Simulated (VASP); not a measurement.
# ReTc (P-6m2) in VASP: notebook

Runs on ReTc. Level: PBEsol. Tasks: single point, relaxation of cell and atoms.

Program: VASP 6.6.1. These are calculated values, not measurements. Logs are shortened: lines on timing, memory, paths and dates and some standing lists are left out, and cuts for length are marked.

## 1. The crystal as given

Symmetry: P-6m2, No. 187, hexagonal system. Conventional cell: a = 2.714 Å, b = 2.714 Å, c = 4.422 Å, α = 90.00°, β = 90.00°, γ = 120.00°. Tc (site symmetry -6m2) has 6 Re at 2.71 Å and 6 Tc at 2.71 Å as nearest neighbours. Re (site symmetry -6m2) is surrounded by 6 Tc at 2.71 Å and 6 Re at 2.71 Å.

The cell comes from a database or a generator and needn't be the stable form of this composition.

## 2. Single point, PBEsol

INCAR

```
PREC     = Accurate       # precision mode
ENCUT    = 520            # plane-wave cutoff, eV
EDIFF    = 1E-6           # SCF threshold, eV
ISMEAR   = 1              # smearing method
SIGMA    = 0.3            # smearing width, eV
LREAL    = False          # projectors in reciprocal space
LASPH    = True           # aspherical terms in the spheres
NELM     = 60             # most SCF steps
ALGO     = Normal         # electronic algorithm
ISIF     = 2              # what is computed and relaxed
LWAVE    = False          # write WAVECAR
LCHARG   = False          # write CHGCAR
GGA      = PS             # functional
NBANDS   = 17             # bands
```

KPOINTS

```
regular mesh
0
Gamma
  7 7 4
```

POSCAR

```
ReTc
1.0
    2.7135164104      0.0000000000      0.0000000000
   -1.3567582052      2.3499741450      0.0000000000
    0.0000000000      0.0000000000      4.4223613659
Tc Re
1 1
Direct
    0.0000000000      0.0000000000      0.0000000000
    0.3333333333      0.6666666667      0.5000000000
```

Potentials or basis: VASP PAW PBE potentials, release 64 (Tc_pv, Re).

Launch:

```sh
$ cat potpaw_PBE.64/Tc_pv/POTCAR potpaw_PBE.64/Re/POTCAR > POTCAR
$ mpirun -np 1 vasp_std > vasp.out
```

OUTCAR:

```text
PREC = Accurate
   ENCUT = 520
   EDIFF = 1E-6
   ISMEAR = 1
   LREAL = False
   LASPH = True
   NELM = 60
   ISIF = 2
   GGA = PS

 ion  position               nearest neighbor table
   1  0.000  0.000  0.000-   2 2.71   2 2.71   2 2.71   2 2.71   2 2.71   2 2.71
   2  0.333  0.667  0.500-   1 2.71   1 2.71   1 2.71   1 2.71   1 2.71   1 2.71

  LATTYP: Found a hexagonal cell.
 ALAT       =     2.7135164104
 C/A-ratio  =     1.6297529467

  Lattice vectors:

 A1 = (   2.7135164104,   0.0000000000,   0.0000000000)
 A2 = (  -1.3567582052,   2.3499741450,   0.0000000000)
 A3 = (   0.0000000000,   0.0000000000,   4.4223613659)

Analysis of symmetry for initial positions (statically):
=====================================================================
 Subroutine PRICEL returns:
 Original cell was already a primitive cell.

 Routine SETGRP: Setting up the symmetry group for a
 hexagonal supercell.

 Subroutine GETGRP returns: Found 12 space group operations
 (whereof 12 operations were pure point group operations)
 out of a pool of 24 trial point group operations.

The static configuration has the point symmetry D_3h.

Analysis of symmetry for dynamics (positions and initial velocities):
=====================================================================
 Subroutine PRICEL returns:
 Original cell was already a primitive cell.

 Routine SETGRP: Setting up the symmetry group for a
 hexagonal supercell.

 Subroutine GETGRP returns: Found 12 space group operations
 (whereof 12 operations were pure point group operations)
 out of a pool of 24 trial point group operations.

The dynamic configuration has the point symmetry D_3h.

 Subroutine INISYM returns: Found 12 space group operations
 (whereof 12 operations are pure point group operations),
 and found     1 'primitive' translations

----------------------------------------------------------------------------------------

                                     Primitive cell

  volume of cell :      28.2000

  direct lattice vectors                    reciprocal lattice vectors
     2.713516410  0.000000000  0.000000000     0.368525503  0.212768298  0.000000000
    -1.356758205  2.349974145  0.000000000     0.000000000  0.425536597  0.000000000
     0.000000000  0.000000000  4.422361366     0.000000000  0.000000000  0.226123538

  length of vectors
[... 77 lines left out ...]
   LSORBIT =      F    spin-orbit coupling
   LASPH  =      T    aspherical Exc in radial PAW
   ENCUT  =  520.0 eV  38.22 Ry    6.18 a.u.   5.05  5.05  8.22*2*pi/ulx,y,z
   NELM   =     60;   NELMIN=  2; NELMDL= -5     # of ELM steps
   EDIFF  = 0.1E-05   stopping-criterion for ELM
   LREAL  =      F    real-space projection
   EDIFFG = 0.1E-04   stopping-criterion for IOM
   NSW    =      0    number of steps for IOM
   IBRION =     -1    ionic relax: 0-MD 1-quasi-New 2-CG
   NFREE  =      0    steps in history (QN), initial steepest desc. (CG)
   ISIF   =      2    stress and relaxation
   ISYM   =      2    0-nonsym 1-usesym 2-fastsym
   POTIM  = 0.5000    time-step for ionic-motion
   TEBEG  =    0.0;   TEEND  =   0.0 temperature during run
   PSTRESS=    0.0 pullay stress
   NELECT =      20.0000    total number of electrons
   NUPDOWN=      -1.0000    fix difference up-down
   EMIN   =  10.00;   EMAX   =-10.00  energy-range for DOS
   EFERMI =   0.00;   METHOD = LEGACY
   ISMEAR =     1;   SIGMA  =   0.30  broadening in eV -4-tet -1-fermi 0-gaus
   EFERMI_NEDOS =   21; number of points for ismear=-14 and -15
   IALGO  =     38    algorithm
   IMIX   =      4    mixing-type and parameters
     AMIX     =   0.40;   BMIX     =  1.00
     AMIX_MAG =   1.60;   BMIX_MAG =  1.00
  volume/ion in A,a.u.               =      14.10        95.15
  Fermi-wavevector in a.u.,A,eV,Ry     =   1.459940  2.758886 28.999782  2.131424
  Thomas-Fermi vector in A             =   2.576448
   LORBIT       =      0    0 simple, 1 ext, 2 COOP (PROOUT), +10 PAW based schemes
   GGA     = PS    functional components
   LHFCALC =     F    Hartree Fock is set to
   AEXX    =    0.0000 exact exchange contribution
   IVDW    =     0    specifies the selected vdW correction
   LEPSILON=     F    determine dielectric tensor
   LRPA    =     F    only Hartree local field effects (RPA)
 non-spin polarized calculation
 Methfessel and Paxton  Order N= 1 SIGMA  =   0.30
  energy-cutoff  :      520.00
  volume of cell :       28.20
 maximum number of plane-waves:       772
   NGX = 11   NGY = 11   NGZ = 17

 number of electron      19.9999996 magnetization

 Free energy of the ion-electron system (eV)
  ---------------------------------------------------
  ext. energy  EPLUGINS =         0.00000000
  ---------------------------------------------------
  free energy    TOTEN  =       -24.65313454 eV

  energy without entropy =      -24.63145055  energy(sigma->0) =      -24.64590654

 E-fermi :  10.4625     XC(G=0): -14.0442

 val. band max:       10.4585098203   @ k =   0.4286   0.1429   0.2500
 cond. band min:      10.5613008281   @ k =   0.2857  -0.0000   0.5000
 fundamental gap:      0.1027910078
 Fermi energy:        10.4624678670

 k-point     1 :       0.0000    0.0000    0.0000
  band No.  band energies     occupation
      1     -28.2018      2.00000
      2     -27.6201      2.00000
      3     -27.6201      2.00000
      4       1.4477      2.00000
      5       4.4718      2.00000
      6       8.7609      2.00000
[... 457 lines left out ...]
      4       5.7261      2.00000
      5       5.8720      2.00000
      6       7.1074      2.00000
[... 9 lines left out ...]
     16      21.5242      0.00000
     17      23.9730      0.00000

------------------------ aborting loop because EDIFF is reached ----------------------------------------

  FORCE on cell =-STRESS in cart. coord.  units (eV):
  Direction    XX          YY          ZZ          XY          YZ          ZX
  --------------------------------------------------------------------------------------
  -------------------------------------------------------------------------------------
  Total        0.8293904      0.8293904      0.8663634      0.0000000      0.0000000      0.0000000
  in kB       47.1215805     47.1215805     49.2221884      0.0000000      0.0000000      0.0000000
  external PRESSURE =      47.8217831 kB  Pullay stress =       0.0000000 kB

 VOLUME and BASIS-vectors are now :
 -----------------------------------------------------------------------------
  energy-cutoff  :      520.00
  volume of cell :       28.20
      direct lattice vectors                 reciprocal lattice vectors
     2.713516410  0.000000000  0.000000000     0.368525503  0.212768298  0.000000000
    -1.356758205  2.349974145  0.000000000     0.000000000  0.425536597  0.000000000
     0.000000000  0.000000000  4.422361366     0.000000000  0.000000000  0.226123538

 POSITION                                       TOTAL-FORCE (eV/Angst)
 -----------------------------------------------------------------------------------
      0.00000      0.00000      0.00000         0.000000      0.000000      0.000000
     -0.00000      1.56665      2.21118        -0.000000      0.000000      0.000000
 -----------------------------------------------------------------------------------
    total drift:                               -0.000000      0.000000      0.000000

  FREE ENERGIE OF THE ION-ELECTRON SYSTEM (eV)
  ---------------------------------------------------
  free  energy   TOTEN  =       -24.6531345427 eV

  energy  without entropy=      -24.6314505486  energy(sigma->0) =      -24.64590654
```

stdout:

```text
POSCAR found type information on POSCAR TcRe
 POSCAR found :  2 types and       2 ions
 scaLAPACK will be used
 -----------------------------------------------------------------------------
|                                                                             |
|                                                                             |
|     You enforced a specific xc type in the INCAR file but a different       |
|     I HOPE YOU KNOW WHAT YOU ARE DOING!                                     |
|                                                                             |
 -----------------------------------------------------------------------------

 LDA part: xc-table for (Slater+PW92), standard interpolation
 POSCAR, INCAR and KPOINTS ok, starting setup
 FFT: planning ... GRIDC
 FFT: planning ... GRID_SOFT
 FFT: planning ... GRID
 WAVECAR not read
 entering main loop
```

Run time: 9.7 s. Hardware: 1 thread of Intel Xeon 6975P-C (Granite Rapids), shared host; peak memory 0.14 GiB.

What came out:

* Free energy: -24.6531 eV
* Pressure: 4.8 GPa
* Band gap on the k mesh: none (metal or under the smearing width)

Caveat: the k mesh is coarse (spacing up to 0.38 Å⁻¹), so the values aren't converged; the PAW data sets were made with another functional, which shifts forces and pressure a little. Spin-orbit coupling is left out, which matters for the levels of Re.

## 3. Single point, PBEsol

This run uses another cell than the first one, of 13.92 Å³/atom, 0.987 times its volume.

INCAR

```
ALGO     = Normal         # electronic algorithm
EDIFF    = 1E-7           # SCF threshold, eV
ENCUT    = 520            # plane-wave cutoff, eV
GGA      = PS             # functional
ISIF     = 2              # what is computed and relaxed
ISMEAR   = 1              # smearing method
LASPH    = True           # aspherical terms in the spheres
LCHARG   = False          # write CHGCAR
LREAL    = False          # projectors in reciprocal space
LWAVE    = False          # write WAVECAR
NBANDS   = 17             # bands
NELM     = 80             # most SCF steps
PREC     = Accurate       # precision mode
SIGMA    = 0.3            # smearing width, eV
```

KPOINTS

```
k-points
0
Gamma
  7 7 4
```

POSCAR

```
ReTc
1.0
    2.7020385856      0.0000000000      0.0000000000
   -1.3510192928      2.3400340572      0.0000000000
    0.0000000000      0.0000000000      4.4035000724
Tc Re
1 1
Direct
    0.0000000000      0.0000000000      0.0000000000
    0.3333333333      0.6666666667      0.5000000000
```

Potentials or basis: VASP PAW PBE potentials, release 64 (Tc_pv, Re).

Launch:

```sh
$ cat potpaw_PBE.64/Tc_pv/POTCAR potpaw_PBE.64/Re/POTCAR > POTCAR
$ mpirun -np 1 vasp_std > vasp.out
```

Run time: 9.1 s. Hardware: 1 thread of Intel Xeon 6975P-C (Granite Rapids), shared host; peak memory 0.14 GiB.

Results (log left out):

- Free energy: -24.6365 eV
- Pressure: 9.8 GPa
- Band gap on the k mesh: none (metal or under the smearing width)

Stress tensor (GPa, compression positive):
```
 9.76  0.00  0.00
 0.00  9.76  0.00
 0.00  0.00 10.01
```

Levels at points of the mesh, in eV from the Fermi level:
| k point | band 8 | band 9 | band 10 | band 11 | band 12 | band 13 |
| --- | --- | --- | --- | --- | --- | --- |
| (0.00, 0.00, 0.00) | -1.61 | -0.81 | -0.81 | 0.15 | 0.15 | 1.13 |
| (0.00, 0.00, 0.50) | -1.74 | -1.74 | -1.69 | -1.69 | 2.08 | 2.08 |

Caveat: the k mesh is coarse (spacing up to 0.38 Å⁻¹), so the values aren't converged; the PAW data sets were made with another functional, which shifts forces and pressure a little. The run has no spin-orbit coupling, so splittings on Re are missing.

## 4. Single point, PBEsol

This run uses another cell than the first one, of 13.60 Å³/atom, 0.964 times its volume.

INCAR

```
SYSTEM = ReTc
PREC     = Accurate       ! precision mode
ENCUT    = 520            ! plane-wave cutoff, eV
EDIFF    = 1E-7           ! SCF threshold, eV
ISMEAR   = 1              ! smearing method
SIGMA    = 0.3            ! smearing width, eV
LREAL    = .False.        ! projectors in reciprocal space
LASPH    = .True.         ! aspherical terms in the spheres
NELM     = 60             ! most SCF steps
ALGO     = Normal         ! electronic algorithm
ISIF     = 2              ! what is computed and relaxed
LWAVE    = .False.        ! write WAVECAR
LCHARG   = .False.        ! write CHGCAR
GGA      = PS             ! functional
NBANDS   = 17             ! bands
```

KPOINTS

```
regular mesh
0
Gamma
  7 7 4
  0 0 0
```

POSCAR

```
ReTc
1.0
    2.6809092778      0.0000000000      0.0000000000
   -1.3404546389      2.3217355398      0.0000000000
    0.0000000000      0.0000000000      4.3687909154
Tc Re
1 1
Direct
    0.0000000000      0.0000000000      0.0000000000
    0.3333333333      0.6666666667      0.5000000000
```

Launch:

```sh
$ cat potpaw_PBE.64/Tc_pv/POTCAR potpaw_PBE.64/Re/POTCAR > POTCAR
$ mpirun -np 1 vasp_std > vasp.out
```

It took 9.8 s on 1 thread of Intel Xeon 6975P-C (Granite Rapids), shared host; peak memory 0.14 GiB.

It converged, with:

| Property | Result |
| --- | --- |
| Free energy | -24.5757 eV |
| Pressure | 20.0 GPa |
| Band gap on the k mesh | none (metal or under the smearing width) |

Stress tensor (GPa, compression positive):
```
19.90  0.00  0.00
 0.00 19.90  0.00
 0.00  0.00 20.23
```

Levels at points of the mesh, in eV from the Fermi level:
```tsv
k point	band 6	band 7	band 8	band 9	band 10	band 11	band 12	band 13	band 14	band 15
(0.00, 0.00, 0.00)	-1.80	-1.67	-1.67	-0.84	-0.84	0.15	0.15	1.20	3.33	3.33
(0.00, 0.00, 0.50)	-2.37	-2.33	-1.81	-1.81	-1.76	-1.76	2.16	2.16	2.81	2.81
```

Caveat: the k mesh is coarse (spacing up to 0.39 Å⁻¹), so the values aren't converged; so large a pressure means that the cell lies far from this level's equilibrium, or that cutoff or potentials fall short; the potentials were made for another functional, which shifts forces and pressure. Spin-orbit coupling is left out, which matters for the levels of Re.

## 5. Single point, PBEsol

This run uses another cell than the first one, of 14.29 Å³/atom, 1.014 times its volume.

INCAR

```
SYSTEM = ReTc
  PREC = Accurate
  ENCUT = 520
  EDIFF = 1E-7
  ISMEAR = 1
  SIGMA = 0.3
  LREAL = .FALSE.
  LASPH = .TRUE.
  NELM = 80
  ALGO = Normal
  ISIF = 2
  LWAVE = .FALSE.
  LCHARG = .FALSE.
  GGA = PS
  NBANDS = 17
```

KPOINTS

```
regular mesh
0
G
  7 7 4
  0 0 0
```

POSCAR

```
ReTc
1.0
    2.7257297785      0.0000000000      0.0000000000
   -1.3628648893      2.3605512321      0.0000000000
    0.0000000000      0.0000000000      4.4423269608
Tc Re
1 1
Direct
    0.0000000000      0.0000000000      0.0000000000
    0.3333333333      0.6666666667      0.5000000000
```

Launch:

```sh
$ cat potpaw_PBE.64/Tc_pv/POTCAR potpaw_PBE.64/Re/POTCAR > POTCAR
$ mpirun -np 1 vasp_std > vasp.out
```

Wall time 8.8 s (1 thread of Intel Xeon 6975P-C (Granite Rapids), shared host); peak memory 0.14 GiB.

Results (log left out):

| Item | Value |
| --- | --- |
| Free energy | -24.6588 eV |
| Pressure | -0.3 GPa |
| Band gap on the k mesh | none (metal or under the smearing width) |

Stress tensor (GPa, compression positive):
```
-0.36  0.00  0.00
 0.00 -0.36  0.00
 0.00  0.00 -0.18
```

Levels at points of the mesh, in eV from the Fermi level:
| k point | band 8 | band 9 | band 10 | band 11 | band 12 | band 13 |
| --- | --- | --- | --- | --- | --- | --- |
| (0.00, 0.00, 0.00) | -1.54 | -0.77 | -0.77 | 0.15 | 0.15 | 1.05 |
| (0.00, 0.00, 0.50) | -1.67 | -1.67 | -1.62 | -1.62 | 2.00 | 2.00 |

Caveat: the k mesh is coarse (spacing up to 0.38 Å⁻¹), so the values aren't converged; the PAW data sets were made with another functional, which shifts forces and pressure a little. Spin-orbit coupling is left out, which matters for the levels of Re.

(Part 1 of 2 ends here.)
